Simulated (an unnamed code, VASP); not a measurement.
# Cross-check of HfO2 between VASP and the unnamed code, part 3 of 3

Wanted: the spread between two codes on one cell, functional and k mesh.

VASP 6.6.1 and the unnamed code.

So far: Starting point; VASP: zone-centre phonons, LDA.

## Step 3: unnamed code: zone-centre phonons, LDA

Level of this step: the unnamed code beside VASP: Kohn-Sham DFT, plane waves, LDA (unnamed code).

The unnamed code runs on its default PAW (the set named soft_2) files.

The same cell, functional (in two slightly different forms), mesh and smearing now go to the unnamed code, which takes its cutoff from its data sets.

Input file input.yaml:

```yaml
crystal:
  lattice:
    - [5.1110862071, 0.0, 0.0]
    - [0.0, 4.9112559449, 0.0]
    - [0.0, 0.0, 5.0146835179]
  atoms:
    - { symbol: Hf, position: [0.0335958741, 0.2691439978, 0.2431642038] }
    - { symbol: Hf, position: [0.4664041259, 0.2691439978, 0.7431642038] }
    - { symbol: Hf, position: [0.5335958741, 0.7308560022, 0.2431642038] }
    - { symbol: Hf, position: [0.9664041259, 0.7308560022, 0.7431642038] }
    - { symbol: O, position: [0.3699442003, 0.0746709827, 0.3784034769] }
    - { symbol: O, position: [0.1300557997, 0.0746709827, 0.8784034769] }
    - { symbol: O, position: [0.7383257582, 0.456108812, 0.4914323192] }
    - { symbol: O, position: [0.7616742418, 0.456108812, 0.9914323192] }
    - { symbol: O, position: [0.2616742418, 0.543891188, 0.9914323192] }
    - { symbol: O, position: [0.2383257582, 0.543891188, 0.4914323192] }
    - { symbol: O, position: [0.8699442003, 0.9253290173, 0.3784034769] }
    - { symbol: O, position: [0.6300557997, 0.9253290173, 0.8784034769] }
hamiltonian:
  xc: lda
  pseudopotentials: { kind: paw }
kpoints:
  mp_grid: { grid: [4, 4, 4] }
scf:
  occupations: { method: gaussian, width: 0.03 }
phonons:
  method: dfpt
  qpoints: [[0, 0, 0]]
```

Started as:

```sh
$ dft run input.yaml --threads 4 --pin off --max-ram 9216MiB --backend cpu --events-out ev --progress --plain --runs-dir out
```

Numbers of over 12 decimals in the logs are rounded to 6 here.

Log:

```text
Engine: dft, aarch64-unknown-linux-gnu
Pseudopotentials: kind: paw
Pseudopotential: Hf, paw, valence charge 26, recommended cutoff 420 eV (normal), Hf.paw
Pseudopotential: O, paw, valence charge 6, recommended cutoff 420 eV (normal), O.paw
Functional definition: SPW92
  exchange = slater_x
  correlation = pw_c
Crystal: 12 atoms, lattice volume = 125.878 Å³
Basis set: ecut = 420 eV, 2461 PW (Γ), exchange–correlation on 72×72×72 points (8 copies of the dense FFT grid, shifted against one another)
Bands: 92, of which v1, the nominal top of the filled ones, is band 76 counted from 1 (75 counted from 0)
Symmetry: 4 space group operations
k-points: 36 of 64 (irreducible under 1 space group operation, time reversal used)
Non-local potential: Hf, projectors of the file, l = 0: 3, l = 1: 2, l = 2: 2, l = 3: 3
Non-local potential: O, projectors of the file, l = 0: 2, l = 1: 2, l = 2: 1
PAW form: soft (Blöchl's): semilocal exchange-correlation on the pseudo side does not see the compensation charge
PAW frozen core: Hf, regenerated for the run's functional, and the local potential with it (the file was generated under x = pbe(κ = 0.804, μ = 0.219515), c = pbe(β = 0.066725))
PAW frozen core: O, regenerated for the run's functional, and the local potential with it (the file was generated under x = pbe(κ = 0.804, μ = 0.219515), c = pbe(β = 0.066725))
PAW one-centre angular grid: Hf, 590 points (default); XC on 64 Gauss nodes
PAW one-centre angular grid: O, 110 points (default); XC on 64 Gauss nodes
Initial density: superposition of atomic densities (neutral atoms: chi_scale 0, normalization atom), corrected by the library's trained network
Initial wavefunctions: pseudopotential atomic-orbital guess
Functional: x = slater, c = lda
SCF iter   1: F=—  HF=-66372.513882 eV  |F-HF|=—  |Δ(HF+E_count)|=         —  Δρ=2.03e-2  dr2=4.48e-1  ethr=1.77e-3  ⟨swp⟩=6.0  Hψ=10302  notcnv=0  defer=124
preconditioner: auto → Resta (q_TF=auto, 2.815 Å⁻¹)  ε∞=5.7  [insulator: Δε(μ)=4.147 eV  Ē_g=18.271 eV  σ=0.030 eV  W_gap=1.00  n_scr=48 (ndim 8)  ℏωp=39.7 eV  f_vac=0.031  D(μ)=0.00/eV (n_scr^D=0)  ε∞_Penn≈5.7]
SCF iter   2: F=—  HF=-66372.398847 eV  |F-HF|=—  |Δ(HF+E_count)|=   1.15e-1  Δρ=4.76e-3  dr2=9.75e-3  ethr=2.95e-4  ⟨swp⟩=2.0  Hψ=5786  notcnv=0  defer=331
SCF iter   3: F=—  HF=-66372.396500 eV  |F-HF|=—  |Δ(HF+E_count)|=   2.35e-3  Δρ=2.48e-3  dr2=3.73e-3  ethr=6.42e-6  ⟨swp⟩=2.2  Hψ=4918  notcnv=0  defer=331
SCF iter   4: F=—  HF=-66372.395873 eV  |F-HF|=—  |Δ(HF+E_count)|=   6.27e-4  Δρ=7.00e-4  dr2=4.18e-4  ethr=2.45e-6  ⟨swp⟩=2.0  Hψ=4558  notcnv=0  defer=331
SCF iter   5: F=—  HF=-66372.395517 eV  |F-HF|=—  |Δ(HF+E_count)|=   3.55e-4  Δρ=1.86e-4  dr2=3.30e-5  ethr=2.75e-7  ⟨swp⟩=2.2  Hψ=5376  notcnv=0  defer=331
SCF iter   6: F=—  HF=-66372.395530 eV  |F-HF|=—  |Δ(HF+E_count)|=   1.30e-5  Δρ=3.34e-5  dr2=1.83e-6  ethr=2.17e-8  ⟨swp⟩=2.0  Hψ=5706  notcnv=0  defer=331
SCF iter   7: F=—  HF=-66372.395555 eV  |F-HF|=—  |Δ(HF+E_count)|=   2.43e-5  Δρ=2.60e-5  dr2=6.11e-7  ethr=1.21e-9  ⟨swp⟩=2.0  Hψ=5542  notcnv=0  defer=331
SCF iter   8: F=—  HF=-66372.395554 eV  |F-HF|=—  |Δ(HF+E_count)|=   1.27e-7  Δρ=6.42e-6  dr2=5.32e-8  ethr=4.02e-10  ⟨swp⟩=2.0  Hψ=5141  notcnv=0  defer=331
SCF iter   9: F=—  HF=-66372.395554 eV  |F-HF|=—  |Δ(HF+E_count)|=   6.29e-9  Δρ=1.45e-6  dr2=2.67e-9  ethr=3.50e-11  ⟨swp⟩=2.0  Hψ=5717  notcnv=0  defer=331
SCF iter  10: F=—  HF=-66372.395554 eV  |F-HF|=—  |Δ(HF+E_count)|=  2.33e-10  Δρ=2.64e-7  dr2=1.06e-10  ethr=1.75e-12  ⟨swp⟩=2.0  Hψ=5717  notcnv=0  defer=331
SCF iter  11: F=—  HF=-66372.395554 eV  |F-HF|=—  |Δ(HF+E_count)|=    0.00e0  Δρ=9.17e-8  dr2=7.07e-12  ethr=1.00e-12  ⟨swp⟩=11.6  Hψ=18607  notcnv=0
SCF iter  12: F=-66372.395554 eV  HF=-66372.395554 eV  |F-HF|=0.00e0  |Δ(HF+E_count)|=    0.00e0  Δρ=6.29e-8  dr2=3.63e-12  ethr=1.00e-12  ⟨swp⟩=5.3  Hψ=14575  notcnv=0
SCF 1 converged in 12 iterations: F = -66372.395554 eV  dr2 = 3.63e-12
  greatest PAW one-centre occupation: 0.999 electrons in one spin orbital (limit 2), on the Hf atom at site 3 (counted from 0), in its partial waves of l = 3
NSCF: frozen V_eff on 27 k-points
NSCF: frozen V_eff on 27 k-points
DFPT response loops at q = (0, 0, 0) (fractional): preconditioner auto → Resta (q_TF=auto, 2.815 Å⁻¹)  ε∞=3.7 (no band partly filled); β = 1.00, the filter's whole step (`scf.mixing.beta` (0.50) is not read by the response loops at its default; to damp them type it under 1.00, their step now; it binds the ground state too); Anderson in place of MSR1; while a model of the screening serves, it and β = 1 on shorter waves in the place of filter and β
SCF converged after 12 iterations
Free energy (F): -66372.395554 eV
Harris-Foulkes:  -66372.395554 eV  (|F-HF|=0.00e0)
Internal energy: -66372.395554 eV  (E = F + TS)
E sigma→0 (E₀):  -66372.395554 eV
Fermi energy:    17.918475 eV
--- Per-component energies (eV) ---
  E_band       = 265.889075
  E_kinetic    = 3101.717344
  E_local      = -22902.722372  (includes V_loc(G=0)·N_el)
  E_nonlocal   = -4522.400663
  E_hartree    = 10523.638265
  E_xc         = -1775.958057
  E_vxc        = -1819.855323  (∫ρ·V_xc dr)
  E_paw        = -27924.491818  (= ΣΔE_a)
  E_vpaw       = 5361.853178  (= ΣTr[D̂ρ^β])
  E_aug_tail   = 0.020376  (compensation charges beyond the density's cutoff)
  E_ewald      = -22882.802971
  E_core_change = 10.604342  (= ΣΔE_core)
  E_smearing   = -0.000000  (= −TS)
  E_closure    = -0.000000  (closes the sum)
  Σ components = -66372.395554   (vs F -66372.395554, Δ=0.00e0)
--- Band table (eV; the first three rows and the last of 36) ---
  k-point 0: bands = [... 72 lower, 14.8200, 15.6026, 15.7126, 15.7258, 20.5792, 21.0298, 21.0625, 21.5660, ... 12 higher]
  k-point 1: bands = [... 72 lower, 14.9478, 15.5352, 15.5844, 15.6131, 20.4301, 20.9117, 21.0348, 21.4614, ... 12 higher]
  k-point 2: bands = [... 72 lower, 15.4169, 15.4169, 15.4883, 15.4883, 20.3696, 20.3696, 21.1489, 21.1489, ... 12 higher]
  k-point 35: bands = [... 72 lower, 14.8759, 14.8759, 14.8759, 14.8759, 20.3501, 20.3501, 20.3501, 20.3501, ... 12 higher]
--- Phonons (Γ-DFPT): 9 representative perturbations + reference (Σ response iterations 55) ---
  ASR residual: 3.821e-5 → 0.000e0 eV/Å²; symmetrization residual: 2.304e-6 eV/Å²
  ASR residual per site (eV/Å²): 1.05e-5 1.05e-5 1.05e-5 1.05e-5 3.82e-5 3.82e-5 3.80e-5 3.80e-5 3.80e-5 3.80e-5 3.82e-5 3.82e-5
  Γ frequencies (cm⁻¹): 0.00 0.00 0.00 127.48 131.58 137.08 146.91 149.46 159.39 163.67 245.86 251.11 258.12 263.93 276.11 312.35 354.83 355.61 361.55 369.09 414.14 414.52 415.00 428.09 490.81 504.45 505.42 547.89 590.80 599.85 634.39 667.78 685.39 709.96 716.85 766.72
  non-analytic LO–TO correction: not included (Born effective charges unavailable; polar crystals: no LO–TO splitting at Γ)
--- Phonons (arbitrary-q DFPT): 1 explicit q-point ---
  q = [0, 0, 0] (of the zone-centre solve; hermiticity 1.97e-7, symmetrization 2.50e-13): -0.00 -0.00 -0.00 127.48 131.58 137.08 146.91 149.46 159.39 163.67 245.86 251.11 258.12 263.93 276.11 312.35 354.83 355.61 361.55 369.09 414.14 414.52 415.00 428.09 490.81 504.45 505.42 547.89 590.80 599.85 634.39 667.78 685.39 709.96 716.85 766.72
  sum rule: each row above includes the acoustic sum rule's correction from the zone centre's row sums; it moved no ω² by more than (0.81 cm⁻¹)²
```

It took 9 min on 4 threads of Arm Neoverse N1, shared host; peak memory 5.4 GiB; 34 min of CPU time.

## Step 4: Comparison

Known differences besides the PAW data sets themselves: the two LDA forms differ slightly; the data sets hold 152 valence electrons in the unnamed code (default PAW (the set named soft_2) files) and 88 in VASP; the cutoff is 420 eV in the unnamed code and 560 eV in VASP; the unnamed code makes its cores anew for this functional, VASP keeps those of its LDA data sets; VASP uses finite displacements, the unnamed code perturbation theory. Total energies have different zeros and are not compared.

The two programs side by side:

```tsv
quantity	unnamed code	VASP	difference
mode 4 (cm⁻¹)	127.5	129.1	-1.27 %
mode 5 (cm⁻¹)	131.6	132.8	-0.94 %
mode 6 (cm⁻¹)	137.1	138.1	-0.70 %
mode 7 (cm⁻¹)	146.9	148.0	-0.73 %
mode 8 (cm⁻¹)	149.5	149.9	-0.32 %
mode 9 (cm⁻¹)	159.4	159.7	-0.18 %
mode 10 (cm⁻¹)	163.7	165.9	-1.33 %
mode 11 (cm⁻¹)	245.9	247.2	-0.55 %
mode 12 (cm⁻¹)	251.1	250.6	+0.21 %
mode 13 (cm⁻¹)	258.1	258.9	-0.29 %
mode 14 (cm⁻¹)	263.9	264.6	-0.26 %
mode 15 (cm⁻¹)	276.1	279.1	-1.08 %
mode 16 (cm⁻¹)	312.4	314.8	-0.78 %
mode 17 (cm⁻¹)	354.8	353.3	+0.45 %
mode 18 (cm⁻¹)	355.6	354.0	+0.45 %
mode 19 (cm⁻¹)	361.6	361.4	+0.04 %
mode 20 (cm⁻¹)	369.1	366.1	+0.80 %
mode 21 (cm⁻¹)	414.1	412.5	+0.39 %
mode 22 (cm⁻¹)	414.5	413.0	+0.37 %
mode 23 (cm⁻¹)	415.0	413.4	+0.39 %
mode 24 (cm⁻¹)	428.1	427.6	+0.12 %
mode 25 (cm⁻¹)	490.8	489.7	+0.23 %
mode 26 (cm⁻¹)	504.4	503.9	+0.11 %
mode 27 (cm⁻¹)	505.4	504.7	+0.15 %
mode 28 (cm⁻¹)	547.9	547.3	+0.10 %
mode 29 (cm⁻¹)	590.8	590.0	+0.13 %
```

## Step 5: Results

- difference in mode 10 (zone-centre phonons, LDA): -1.3 %

In words: The difference in mode 10 is -1.3 % (zone-centre phonons, LDA), within the 3 % picked in this series as the mark of a large difference. How closely two codes agree says nothing of how well the functional describes the real material.

[Lines on the potential files, build, host, timing and source positions are cut from VASP's logs without a mark.]

[Logs are printed without paths, hosts, clocks, repeated set-up lines and the standing remarks that a program may print on its own settings, such as how far it seeks lower states.]

[Hosts, paths, dates, database ids (printed as entryN), source tags and the programs' standing remarks are cut or masked in the printed files.]
